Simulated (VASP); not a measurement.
Wanted: the native input for a VASP 6.6.1 run.

| Item | Value |
| --- | --- |
| Task | single point |
| Functional | r2SCAN |
| Potentials or basis | VASP PAW PBE potentials, release 64 (Sr_sv, Al, H) |
| Cutoff | 520 eV |
| k mesh | 12 × 12 × 10 |
| Occupations | gaussian, width 0.15 eV |
| Spin | no spin polarisation |
| Dipole correction | no |
| Further INCAR settings | ALGO = Normal; EDIFF = 1e-06; NBANDS = 17 |

SrAl2H2:

```
CELL_PARAMETERS angstrom
4.52530 0.00000 0.00000
-2.26265 3.91902 0.00000
0.00000 0.00000 4.72140
ATOMIC_POSITIONS crystal
Sr 0.00000 0.00000 0.00794
Al 0.33333 0.66667 0.45890
Al 0.66667 0.33333 0.54110
H 0.33333 0.66667 0.09760
H 0.66667 0.33333 0.90240
```

This cell differs from its parent crystal: all Sr atoms moved +0.037 Å, as atom 1 along Cartesian [0 0 1].

The input as run:

POSCAR

```
SrAl2H2
1.0
    4.5252979390      0.0000000000      0.0000000000
   -2.2626489695      3.9190229748      0.0000000000
    0.0000000000      0.0000000000      4.7214000000
Sr Al H
1 2 2
Direct
    0.0000000000      0.0000000000      0.0079425594
    0.3333333333      0.6666666667      0.4589000000
    0.6666666667      0.3333333333      0.5411000000
    0.3333333333      0.6666666667      0.0976000000
    0.6666666667      0.3333333333      0.9024000000
```

INCAR.step1

```
PREC = Accurate
ENCUT = 520
ISMEAR = 0
SIGMA = 0.15
LREAL = False
LASPH = True
NELM = 100
NBANDS = 17
GGA = PE
ALGO = Normal
EDIFF = 1E-4
LWAVE = True
LCHARG = False
```

INCAR.step2

```
PREC = Accurate
ENCUT = 520
EDIFF = 1E-6
ISMEAR = 0
SIGMA = 0.15
LREAL = False
LASPH = True
NELM = 100
ALGO = Normal
ISIF = 2
LWAVE = False
LCHARG = False
METAGGA = R2SCAN
LMIXTAU = True
NBANDS = 17
ISTART = 1
```

KPOINTS

```
regular mesh
0
Gamma
  12 12 10
```

Potentials or basis: VASP PAW PBE potentials, release 64 (Sr_sv, Al, H).

Run with:

```bash
$ cat potpaw_PBE.64/Sr_sv/POTCAR potpaw_PBE.64/Al/POTCAR potpaw_PBE.64/H/POTCAR > POTCAR
$ cp INCAR.step1 INCAR
$ mpirun -np 1 vasp_std > vasp.out
$ cp INCAR.step2 INCAR
$ mpirun -np 1 vasp_std > vasp.out
```

Results of the run:

```yaml
Pressure: 0.0 GPa
Largest_force: 0.096 eV/Å
Band_gap_on_the_k_mesh: zero (bands 9 and 10 overlap by 0.44 eV)
```

Caveat: the cell differs from its parent crystal (all Sr atoms moved +0.037 Å, as atom 1 along Cartesian [0 0 1]); the PAW data sets were made with another functional, which shifts forces and pressure a little.

It took 8.2 min on 1 thread of Intel(R) Xeon(R) 6975P-C (Granite Rapids), with other jobs on the host, peak memory 0.39 GiB.
